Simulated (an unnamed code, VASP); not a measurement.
## AlAs: VASP beside the unnamed code

Wanted: the spread between two codes on one cell, functional and k mesh. The cell is taken from a series of VASP runs on this material, whose earlier steps may have relaxed, scaled or displaced it; both programs get it as it stands.

Method: plane waves, with VASP 6.6.1 beside it; band structure at LDA and dielectric response at LDA, in the unnamed code.

**1. Starting point**

Symmetry: F-43m, No. 216, cubic system. The conventional cell has a = 5.638 Å, b = 5.638 Å, c = 5.638 Å, α = 90.00°, β = 90.00°, γ = 90.00°. Nearest to As lie 4 Al at 2.44 Å. Nearest to Al lie 4 As at 2.44 Å. Farther neighbours are not listed.

**2. The unnamed code: band structure, LDA**

The unnamed code runs on its default PAW (the set named soft_2) files.

The same path points are solved in both programs, so levels can be compared one by one.

input.yaml

```yaml
crystal:
  lattice:
    - [0.0, 2.8189952531, 2.8189952531]
    - [2.8189952531, 0.0, 2.8189952531]
    - [2.8189952531, 2.8189952531, 0.0]
  atoms:
    - { symbol: As, position: [0.75, 0.75, 0.75] }
    - { symbol: Al, position: [0.0, 0.0, 0.0] }
hamiltonian:
  xc: lda
  pseudopotentials: { kind: paw }
kpoints:
  mp_grid: { grid: [6, 6, 6] }
  band_path:
    path:
      - [0.0, 0.0, 0.0]
      - [0.16667, 0.0, 0.16667]
      - [0.33333, 0.0, 0.33333]
      - [0.5, 0.0, 0.5]
      - [0.5, 0.08333, 0.58333]
      - [0.5, 0.19444, 0.69444]
      - [0.5, 0.25, 0.75]
      - [0.45833, 0.29167, 0.75]
      - [0.40278, 0.34722, 0.75]
      - [0.375, 0.375, 0.75]
      - [0.20833, 0.20833, 0.41667]
      - [0.08333, 0.08333, 0.16667]
      - [0.0, 0.0, 0.0]
      - [0.22222, 0.22222, 0.22222]
      - [0.38889, 0.38889, 0.38889]
      - [0.51389, 0.47222, 0.51389]
      - [0.55556, 0.38889, 0.55556]
      - [0.61111, 0.27778, 0.61111]
      - [0.61111, 0.25, 0.63889]
      - [0.56944, 0.25, 0.68056]
      - [0.51389, 0.25, 0.73611]
      - [0.5, 0.27778, 0.72222]
      - [0.5, 0.38889, 0.61111]
      - [0.5, 0.47222, 0.52778]
      - [0.48611, 0.48611, 0.52778]
      - [0.43056, 0.43056, 0.63889]
      - [0.38889, 0.38889, 0.72222]
      - [0.59722, 0.19444, 0.59722]
      - [0.55556, 0.11111, 0.55556]
      - [0.5, 0.0, 0.5]
    npoints: 1
scf:
  occupations: { method: gaussian, width: 0.03 }
  n_extra_bands: 7
output:
  forces: true
  stress: true
  eigenvalues: true
```

On the command line:

```bash
$ dft run input.yaml --threads 2 --pin off --max-ram 4608MiB --backend cpu --events-out ev --progress --plain --runs-dir out
```

Numbers of over 12 decimals in the logs are rounded to 6 here.

The program printed:

```text
scf.n_extra_bands = 7 over 9 filled bands (N_el = 18.0): the run solves 16 bands
Engine: dft, aarch64-unknown-linux-gnu
Pseudopotentials: kind: paw
Pseudopotential: As, paw, valence charge 15, recommended cutoff 420 eV (normal), As.paw
Pseudopotential: Al, paw, valence charge 3, recommended cutoff 420 eV (normal), Al.paw
Functional definition: SPW92
  exchange = slater_x
  correlation = pw_c
Crystal: 2 atoms, lattice volume = 44.804 Å³
Basis set: ecut = 420 eV, 893 PW (Γ)
Bands: 16, of which v1, the nominal top of the filled ones, is band 9 counted from 1 (8 counted from 0)
Symmetry: 24 space group operations
Space group: F-43m (ITA 216), of the structure as read, at distance tolerance 3.6e-5 Å
k-points: 16 of 216 (time reversal used)
Non-local potential: As, projectors of the file, l = 0: 2, l = 1: 2, l = 2: 3, l = 3: 1
Non-local potential: Al, projectors of the file, l = 0: 2, l = 1: 2, l = 2: 1
PAW form: soft (Blöchl's): semilocal exchange-correlation on the pseudo side does not see the compensation charge
PAW frozen core: As, regenerated for the run's functional, and the local potential with it (the file was generated under x = pbe(κ = 0.804, μ = 0.219515), c = pbe(β = 0.066725))
PAW frozen core: Al, regenerated for the run's functional, and the local potential with it (the file was generated under x = pbe(κ = 0.804, μ = 0.219515), c = pbe(β = 0.066725))
PAW one-centre angular grid: As, 590 points (default); XC on 64 Gauss nodes
PAW one-centre angular grid: Al, 110 points (default); XC on 64 Gauss nodes
Initial density: superposition of atomic densities (neutral atoms: chi_scale 0, normalization atom), corrected by the library's trained network
Initial wavefunctions: pseudopotential atomic-orbital guess
Functional: x = slater, c = lda
SCF iter   1: F=—  HF=-5287.479314 eV  |F-HF|=—  |Δ(HF+E_count)|=         —  Δρ=3.92e-3  dr2=3.44e-3  ethr=1.77e-3  ⟨swp⟩=5.5  Hψ=1461  notcnv=0  defer=2
preconditioner: auto → none  [insulator: Δε(μ)=1.323 eV  Ē_g=12.222 eV  σ=0.030 eV  W_gap=1.00  n_scr=14 (ndim 8)  ℏωp=15.7 eV  f_vac=0.005  D(μ)=0.00/eV (n_scr^D=0)  ε∞_Penn≈2.6]
SCF iter   2: F=—  HF=-5287.478434 eV  |F-HF|=—  |Δ(HF+E_count)|=   8.80e-4  Δρ=1.91e-3  dr2=7.52e-4  ethr=1.91e-5  ⟨swp⟩=1.5  Hψ=413  notcnv=0  defer=13
SCF iter   3: F=—  HF=-5287.478337 eV  |F-HF|=—  |Δ(HF+E_count)|=   9.70e-5  Δρ=1.67e-4  dr2=1.19e-5  ethr=4.18e-6  ⟨swp⟩=2.1  Hψ=316  notcnv=0  defer=13
SCF iter   4: F=—  HF=-5287.478323 eV  |F-HF|=—  |Δ(HF+E_count)|=   1.35e-5  Δρ=5.87e-5  dr2=3.06e-6  ethr=6.61e-8  ⟨swp⟩=2.0  Hψ=363  notcnv=0  defer=13
SCF iter   5: F=—  HF=-5287.478321 eV  |F-HF|=—  |Δ(HF+E_count)|=   2.04e-6  Δρ=1.19e-5  dr2=4.64e-8  ethr=1.70e-8  ⟨swp⟩=2.0  Hψ=363  notcnv=0  defer=13
SCF iter   6: F=-5287.478321 eV  HF=-5287.478321 eV  |F-HF|=1.41e-8  |Δ(HF+E_count)|=   2.05e-8  Δρ=7.76e-6  dr2=1.64e-8  ethr=2.58e-10  ⟨swp⟩=6.9  Hψ=1003  notcnv=0
SCF 1 converged in 6 iterations: F = -5287.478321 eV  dr2 = 1.64e-8
  greatest PAW one-centre occupation: 0.999 electrons in one spin orbital (limit 2), on the As atom at site 0 (counted from 0), in its partial waves of l = 2
NSCF: frozen V_eff on 30 k-points
SCF converged after 6 iterations
Free energy (F): -5287.478321 eV
Harris-Foulkes:  -5287.478321 eV  (|F-HF|=1.41e-8)
Internal energy: -5287.478321 eV  (E = F + TS)
E sigma→0 (E₀):  -5287.478321 eV
Fermi energy:    6.922510 eV
--- Per-component energies (eV) ---
  E_band       = -270.156168
  E_kinetic    = 127.723185
  E_local      = -2113.293262  (includes V_loc(G=0)·N_el)
  E_nonlocal   = -654.098554
  E_hartree    = 1128.342033
  E_xc         = -118.568258
  E_vxc        = -109.275494  (∫ρ·V_xc dr)
  E_paw        = -2197.486489  (= ΣΔE_a)
  E_vpaw       = 222.110258  (= ΣTr[D̂ρ^β])
  E_aug_tail   = 0.000004  (compensation charges beyond the density's cutoff)
  E_ewald      = -1462.227925
  E_core_change = 2.130947  (= ΣΔE_core)
  E_smearing   = -0.000000  (= −TS)
  E_closure    = 0.000000  (closes the sum)
  Σ components = -5287.478321   (vs F -5287.478321, Δ=0.00e0)
--- Forces (eV/Å), atoms counted from 1 ---
  atom   1  As     0.00000000     0.00000000     0.00000000
  atom   2  Al    -0.00000000     0.00000000    -0.00000000
  max |Σ_I F_I| component: 2.09e-16 eV/Å
--- Stress (GPa, compression-positive) ---
       -0.340115       0.000000      -0.000000
        0.000000      -0.340115       0.000000
       -0.000000       0.000000      -0.340115
  P = ⅓ Tr σ = -0.3401 GPa (-3.401 kbar)
--- Band table (eV; the first three rows and the last of 16) ---
  k-point 0: bands = [... 5 lower, -5.7183, 6.2594, 6.2594, 6.2594, 8.2013, 10.5430, 10.5430, 10.5430, ... 3 higher]
  k-point 1: bands = [... 5 lower, -5.4476, 4.1230, 5.9948, 5.9948, 9.0118, 10.9799, 10.9799, 11.4104, ... 3 higher]
  k-point 2: bands = [... 5 lower, -4.7625, 1.7083, 5.5929, 5.5929, 8.5497, 11.1063, 11.1063, 13.6710, ... 3 higher]
  k-point 15: bands = [... 5 lower, -3.7086, 1.0259, 3.2737, 3.5275, 9.3523, 10.3227, 13.3459, 14.0683, ... 3 higher]
```

Elapsed: 2.2 s, on 2 threads of Arm Neoverse N1, shared host; peak memory 0.26 GiB; 3.9 s of CPU time.

**3. VASP: band structure, LDA**

The same cell, functional (in two slightly different forms), mesh and smearing now go to VASP, with its own data sets and cutoff.

Lines of VASP's logs that name or quote its potential files are left out.

INCAR

```
SYSTEM = AlAs
PREC = Accurate
ENCUT = 350
EDIFF = 1E-06
NELM = 100
ISMEAR = 0
SIGMA = 0.03
LREAL = .FALSE.
ALGO = Normal
GGA = CA
NBANDS = 16
LORBIT = 11
LWAVE = .FALSE.
LCHARG = .FALSE.
KPAR = 8
LASPH = .TRUE.
```

POSCAR

```
AlAs
1.0
    0.0000000000      2.8189952531      2.8189952531
    2.8189952531      0.0000000000      2.8189952531
    2.8189952531      2.8189952531      0.0000000000
As Al
1 1
Direct
    0.7500000000      0.7500000000      0.7500000000
    0.0000000000      0.0000000000      0.0000000000
```

KPOINTS

```
Automatic mesh
0
Gamma
6 6 6
0 0 0
```

KPOINTS_OPT

```
Line mode
10
Line-mode
Reciprocal
  0.00000000   0.00000000   0.00000000 GAMMA
  0.50000000   0.00000000   0.50000000 X

  0.50000000   0.00000000   0.50000000 X
  0.50000000   0.25000000   0.75000000 W

  0.50000000   0.25000000   0.75000000 W
  0.37500000   0.37500000   0.75000000 K

  0.37500000   0.37500000   0.75000000 K
  0.00000000   0.00000000   0.00000000 GAMMA

  0.00000000   0.00000000   0.00000000 GAMMA
  0.50000000   0.50000000   0.50000000 L

  0.50000000   0.50000000   0.50000000 L
  0.62500000   0.25000000   0.62500000 U

  0.62500000   0.25000000   0.62500000 U
  0.50000000   0.25000000   0.75000000 W

  0.50000000   0.25000000   0.75000000 W
  0.50000000   0.50000000   0.50000000 L

  0.50000000   0.50000000   0.50000000 L
  0.37500000   0.37500000   0.75000000 K

  0.62500000   0.25000000   0.62500000 U
  0.50000000   0.00000000   0.50000000 X
```

The projector-augmented-wave data sets are As and Al (LDA family, release 64).

On the command line:

```bash
$ mpirun -np 8 vasp_std
```

The program printed:

```text
[banner, memory and clock lines left out]
running    8 mpi-ranks, on    1 nodes
 distrk:  each k-point on    1 cores,    8 groups
 distr:  one band on    1 cores,    1 groups

 POSCAR found type information on POSCAR AsAl
 POSCAR found :  2 types and       2 ions
|                                                                             |
|           W    W    AA    RRRRR   N    N  II  N    N   GGGG   !!!           |
|           W    W   A  A   R    R  NN   N  II  NN   N  G    G  !!!           |
|           W    W  A    A  R    R  N N  N  II  N N  N  G       !!!           |
|           W WW W  AAAAAA  RRRRR   N  N N  II  N  N N  G  GGG   !            |
|           WW  WW  A    A  R   R   N   NN  II  N   NN  G    G                |
|           W    W  A    A  R    R  N    N  II  N    N   GGGG   !!!           |
|                                                                             |
|     For optimal performance we recommend to set                             |
|       NCORE = 2 up to number-of-cores-per-socket                            |
|     NCORE specifies how many cores store one orbital (NPAR=cpu/NCORE).      |
|     This setting can greatly improve the performance of VASP for DFT.       |
|     The default, NCORE=1 might be grossly inefficient on modern             |
|     multi-core architectures or massively parallel machines. Do your        |
|     Unfortunately you need to use the default for GW and RPA                |
|     calculations (for HF NCORE is supported but not extensively tested      |
|     yet).                                                                   |
|                                                                             |

 LDA part: xc-table for (Slater(with rela. corr.)+CA(PZ))
 , standard interpolation
 POSCAR, INCAR and KPOINTS ok, starting setup
 FFT: planning ... GRIDC
 FFT: planning ... GRID_SOFT
 FFT: planning ... GRID
 WAVECAR not read
 entering main loop
       N       E                     dE             d eps       ncg     rms          rms(c)
DAV:   1     0.888612069000E+01    0.88861E+01   -0.22329E+03   512   0.267E+02
DAV:   2    -0.101416351914E+02   -0.19028E+02   -0.18328E+02   720   0.644E+01
DAV:   3    -0.108218505823E+02   -0.68022E+00   -0.67977E+00   640   0.113E+01
DAV:   4    -0.108257268916E+02   -0.38763E-02   -0.38762E-02   704   0.102E+00
DAV:   5    -0.108257742511E+02   -0.47359E-04   -0.47359E-04   648   0.107E-01    0.342E+00
DAV:   6    -0.105638866544E+02    0.26189E+00   -0.34370E-01   648   0.159E+00    0.196E+00
DAV:   7    -0.105050924790E+02    0.58794E-01   -0.16726E-01   624   0.118E+00    0.651E-01
DAV:   8    -0.105016543190E+02    0.34382E-02   -0.11222E-02   616   0.386E-01    0.743E-02
DAV:   9    -0.105016327578E+02    0.21561E-04   -0.57434E-04   624   0.934E-02    0.506E-02
DAV:  10    -0.105016404919E+02   -0.77341E-05   -0.25784E-05   704   0.188E-02    0.270E-02
DAV:  11    -0.105016433083E+02   -0.28165E-05   -0.16916E-05   640   0.125E-02    0.102E-02
DAV:  12    -0.105016427454E+02    0.56296E-06   -0.11275E-06   456   0.391E-03
   1 F= -.10501643E+02 E0= -.10501643E+02  d E =-.450471E-11
 Start KPOINTS_OPT (optional k-point list driver)
k-point batch [1-16\100]
       N       E                     dE             ncg
DAV:   1     0.239736905867E+03   -0.24730E+04      512
DAV:   2    -0.639770917049E+02   -0.30371E+03      680
DAV:   3    -0.752040731418E+02   -0.11227E+02      640
DAV:   4    -0.752639253847E+02   -0.59852E-01      696
DAV:   5    -0.752646777085E+02   -0.75232E-03      680
DAV:   6    -0.752646917325E+02   -0.14024E-04      704
DAV:   7    -0.752646919962E+02   -0.26374E-06      544
[...]
k-point batch [97-100\100]
       N       E                     dE             ncg
DAV:   1     0.276949424981E+04   -0.90943E+03      128
DAV:   2     0.269244007895E+04   -0.77054E+02      184
DAV:   3     0.268999723884E+04   -0.24428E+01      128
DAV:   4     0.268998144876E+04   -0.15790E-01      192
DAV:   5     0.268998120381E+04   -0.24495E-03      128
DAV:   6     0.268998119872E+04   -0.50874E-05      192
DAV:   7     0.268998119862E+04   -0.10606E-06      160
```

From OUTCAR (step 3):

```text
ion  position               nearest neighbor table
   1  0.750  0.750  0.750-   2 2.44   2 2.44   2 2.44   2 2.44
   2  0.000  0.000  0.000-   1 2.44   1 2.44   1 2.44   1 2.44

  LATTYP: Found a face centered cubic cell.
 ALAT       =     5.6379905062

 Subroutine GETGRP returns: Found 24 space group operations
 (whereof 24 operations were pure point group operations)

The static configuration has the point symmetry T_d .

 Found     16 irreducible k-points:

   k-points           NKPTS =     16   k-points in BZ     NKDIM =     16   number of bands    NBANDS=     16

   dimension x,y,z NGX =    24 NGY =   24 NGZ =   24
   dimension x,y,z NGXF=    48 NGYF=   48 NGZF=   48

   ENCUT  =  350.0 eV  25.72 Ry    5.07 a.u.   6.08  6.08  6.08*2*pi/ulx,y,z

   NELECT =       8.0000    total number of electrons

 k-points in reciprocal lattice and weights: Automatic mesh
   0.00000000  0.00000000  0.00000000       0.005
   0.16666667  0.00000000  0.00000000       0.037
   0.33333333  0.00000000  0.00000000       0.037
   0.50000000  0.00000000  0.00000000       0.019
   0.16666667  0.16666667  0.00000000       0.028
   0.33333333  0.16666667  0.00000000       0.111
   0.50000000  0.16666667  0.00000000       0.111
  -0.33333333  0.16666667  0.00000000       0.111
  -0.16666667  0.16666667  0.00000000       0.056
[...]
-0.33333333  0.33333333  0.16666667       0.111
  -0.33333333  0.50000000  0.16666667       0.056

 average (electrostatic) potential at core
       1 -52.8829       2 -74.2590

 E-fermi :   4.0196

 k-point     1 :       0.0000    0.0000    0.0000
  band No.  band energies     occupation
      1      -8.0700      2.00000
      2       3.8931      2.00000
      3       3.8931      2.00000
      4       3.8931      2.00000
      5       5.8698      0.00000
      6       8.1548      0.00000
      7       8.1548      0.00000
      8       8.1548      0.00000
      9      12.5825      0.00000
    ...

 k-point     2 :       0.1667    0.0000    0.0000
  band No.  band energies     occupation
      1      -7.7981      2.00000
      2       1.7573      2.00000
      3       3.6262      2.00000
      4       3.6262      2.00000
      5       6.6565      0.00000
      6       8.5939      0.00000
      7       8.5939      0.00000
      8       9.0439      0.00000
      9      12.1228      0.00000
    ...

 k-point     3 :       0.3333    0.0000    0.0000
  band No.  band energies     occupation
      1      -7.1082      2.00000
      2      -0.6664      2.00000
      3       3.2218      2.00000
      4       3.2218      2.00000
      5       6.1875      0.00000
      6       8.7222      0.00000
      7       8.7222      0.00000
      8      11.3050      0.00000
      9      12.9349      0.00000
    ...

  Total       -0.0021769     -0.0021769     -0.0021769      0.0000000      0.0000000      0.0000000
  in kB       -0.0778444     -0.0778444     -0.0778444      0.0000000      0.0000000      0.0000000
  external PRESSURE =      -0.0778444 kB  Pullay stress =       0.0000000 kB

  energy-cutoff  :      350.00
  volume of cell :       44.80
      direct lattice vectors                 reciprocal lattice vectors
     0.000000000  2.818995253  2.818995253    -0.177368160  0.177368160  0.177368160
     2.818995253  0.000000000  2.818995253     0.177368160 -0.177368160  0.177368160
     2.818995253  2.818995253  0.000000000     0.177368160  0.177368160 -0.177368160

 POSITION                                       TOTAL-FORCE (eV/Angst)
 -----------------------------------------------------------------------------------
      4.22849      4.22849      4.22849        -0.000000     -0.000000     -0.000000
      0.00000      0.00000      0.00000         0.000000      0.000000      0.000000
 -----------------------------------------------------------------------------------
    total drift:                               -0.000000     -0.000000     -0.000000

  FREE ENERGIE OF THE ION-ELECTRON SYSTEM (eV)
  ---------------------------------------------------
  free  energy   TOTEN  =       -10.5016427454 eV

  energy  without entropy=      -10.5016427454  energy(sigma->0) =      -10.50164275

 total charge
# of ion       s       p       d       tot
------------------------------------------
    1        1.201   1.702   0.025   2.927
    2        0.411   0.381   0.000   0.792
--------------------------------------------------
tot          1.611   2.083   0.025   3.719

[... 3 further parts left out ...]
```

The run ends at a pressure of -0.01 GPa.

**4. Differences**

Known differences besides the potentials themselves: the two LDA forms differ slightly; the data sets hold 18 valence electrons in the unnamed code (default PAW (the set named soft_2) files) and 8 in VASP; the cutoff is 420 eV in the unnamed code and 350 eV in VASP; VASP's log shows a relativistic correction to its local exchange, the unnamed code's none. Total energies have different zeros and are not compared.

The two programs side by side:

```csv
quantity,unnamed code,VASP,difference
pressure (GPa),-0.34,-0.01,-0.33
gap over the path points (eV),1.326,1.313,+0.013
```

Levels at points of the path, from each program's valence-band top (eV; 3 filled, then empty):

```
k (reciprocal lattice)                            unnamed                               VASP
     0.000 0.000 0.000      0.00 0.00 0.00 1.94 4.28 4.28      0.00 0.00 0.00 1.98 4.26 4.26
     0.167 0.000 0.167   -2.04 -0.79 -0.79 3.24 3.87 5.62   -2.04 -0.80 -0.80 3.22 3.89 5.60
     0.333 0.000 0.333   -4.34 -1.81 -1.81 1.91 2.92 8.16   -4.34 -1.82 -1.82 1.89 2.91 8.15
     0.500 0.000 0.500  -5.48 -2.19 -2.19 1.33 2.21 10.28  -5.49 -2.21 -2.21 1.31 2.19 10.29
     0.500 0.083 0.583   -5.41 -2.48 -2.40 1.85 2.75 9.08   -5.42 -2.49 -2.41 1.83 2.73 9.08
     0.500 0.194 0.694   -5.18 -3.12 -2.81 3.58 4.60 6.46   -5.19 -3.13 -2.82 3.57 4.59 6.45
     0.500 0.250 0.750   -5.12 -3.24 -2.87 4.26 5.63 5.66   -5.14 -3.25 -2.89 4.25 5.63 5.66
     0.458 0.292 0.750   -5.15 -3.32 -2.60 3.60 5.14 6.23   -5.16 -3.34 -2.62 3.59 5.13 6.22
     0.403 0.347 0.750   -5.21 -3.46 -1.95 2.35 4.95 7.53   -5.22 -3.47 -1.96 2.34 4.94 7.52
     0.375 0.375 0.750   -5.22 -3.48 -1.82 2.15 4.92 8.16   -5.23 -3.49 -1.83 2.13 4.91 8.15
```

Among the levels compared at these points, filled levels agree within 16 meV and empty ones within 35 meV.

(Continued in part 2 of 2.)

[Lines on the potential files, build, host, timing and source positions are cut from VASP's logs without a mark.]

[Logs are printed without paths, hosts, clocks, repeated set-up lines and the standing remarks that a program may print on its own settings, such as how far it seeks lower states.]

[Hosts, paths, dates, database ids (printed as entryN), source tags and the programs' standing remarks are cut or masked in the printed files.]
